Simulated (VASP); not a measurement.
CaMg3Si4O12: electric field gradients with PBE

The system is CaMg3Si4O12.

```
Ca Mg Si O
1.0
     4.93939   -4.49763    0.00000
     4.93939    4.49763    0.00000
    -1.61887    0.00000    5.06440
Ca Mg Si O
1 3 4 12
Cartesian
  4.1300 -1.8017 2.5322
  4.1300 3.6575 2.5322
  4.9394 -3.6399 0.0000
  4.9394 2.2094 0.0000
  2.0724 0.8219 2.5338
  6.1875 0.8219 2.5306
  7.0077 -0.8444 0.0372
  1.2522 -0.8444 5.0272
  0.5314 0.8133 2.0159
  7.7285 0.8133 3.0485
  8.5617 -0.8289 0.5339
  -0.3018 -0.8289 4.5305
  2.7269 2.1923 3.0908
  5.5330 2.1923 1.9736
  4.7948 -2.2726 4.6761
  3.4651 -2.2726 0.3883
  3.0359 0.1283 1.3380
  5.2240 0.1283 3.7264
  6.0270 -0.2226 1.2264
  2.2329 -0.2226 3.8380
```

The cell comes from a database or a generator and needn't be the stable form of this composition.

- Program: VASP 6.6.1
- Task: electric field gradients
- Functional: PBE
- Potentials or basis: VASP PAW PBE potentials, release 64 (Ca_sv, Mg, Si, O)
- Cutoff: 520 eV
- k mesh: 3 × 3 × 4
- Occupations: fermi-dirac, width 0.02 eV
- Spin: no spin polarisation
- Dipole correction: no
- Further INCAR settings: LREAL = Auto; ALGO = Fast; EDIFF = 1e-08; NBANDS = 68

```json
{
  "Pressure": "-0.1 GPa",
  "Largest force": "0.185 eV/Å",
  "Band gap on the k mesh": "4.70 eV, direct"
}
```

Forces on the atoms (eV/Å):
```
Ca   0.000 -0.029  0.000
Mg   0.000  0.015  0.000
Mg   0.000  0.140  0.000
Mg   0.000  0.082  0.000
Si   0.047 -0.096 -0.020
Si  -0.047 -0.096  0.020
Si  -0.077 -0.015 -0.027
Si   0.077 -0.015  0.027
O   -0.027 -0.071 -0.041
O    0.027 -0.071  0.041
O    0.177  0.055  0.014
O   -0.177  0.055 -0.014
O    0.091  0.030  0.048
O   -0.091  0.030 -0.048
O    0.040  0.007  0.011
O   -0.040  0.007 -0.011
O   -0.017 -0.002 -0.013
O    0.017 -0.002  0.013
O    0.018 -0.012 -0.002
O   -0.018 -0.012  0.002
```

Stress tensor (GPa, compression positive):
```
-0.09  0.00  0.04
 0.00 -0.20  0.00
 0.04  0.00 -0.12
```

Levels at points of the mesh, in eV from the valence-band top:
```
           k point  band 49  band 50  band 51  band 52  band 53  band 54  band 55  band 56
(0.00, 0.00, 0.00)    -0.37    -0.37    -0.19     0.00     4.70     7.31     7.60     7.77
(0.00, 0.00, 0.50)    -0.60    -0.47    -0.20    -0.13     6.67     6.82     7.45     7.64
```

Electric field gradients, principal values (V/Å²):
| atom | Vxx | Vyy | Vzz |
| --- | --- | --- | --- |
| 1 Ca | -3.107 | -45.937 | 49.044 |
| 2 Mg | 2.825 | 6.113 | -8.938 |
| 3 Mg | 1.782 | 2.884 | -4.665 |
| 4 Mg | 6.874 | 13.648 | -20.521 |
| 5 Si | 13.903 | 30.759 | -44.662 |
| 6 Si | 13.903 | 30.759 | -44.662 |
| 7 Si | 10.951 | 27.014 | -37.966 |
| 8 Si | 10.951 | 27.014 | -37.966 |
| 9 O | -19.952 | -34.512 | 54.465 |
| 10 O | -19.952 | -34.512 | 54.465 |
| 11 O | -20.169 | -30.331 | 50.500 |
| 12 O | -20.169 | -30.331 | 50.500 |
| 13 O | -15.180 | -40.365 | 55.545 |
| 14 O | -15.180 | -40.365 | 55.545 |
| 15 O | -23.539 | -29.457 | 52.996 |
| 16 O | -23.539 | -29.457 | 52.996 |
| 17 O | -40.754 | -45.357 | 86.111 |
| 18 O | -40.754 | -45.357 | 86.111 |
| 19 O | -27.866 | -51.278 | 79.144 |
| 20 O | -27.866 | -51.278 | 79.144 |

Wall time 11 min on 1 thread of Intel(R) Xeon(R) Platinum 8259CL CPU @ 2.50GHz (Skylake/Cascade Lake), on a shared host, peak memory 0.4 GiB.
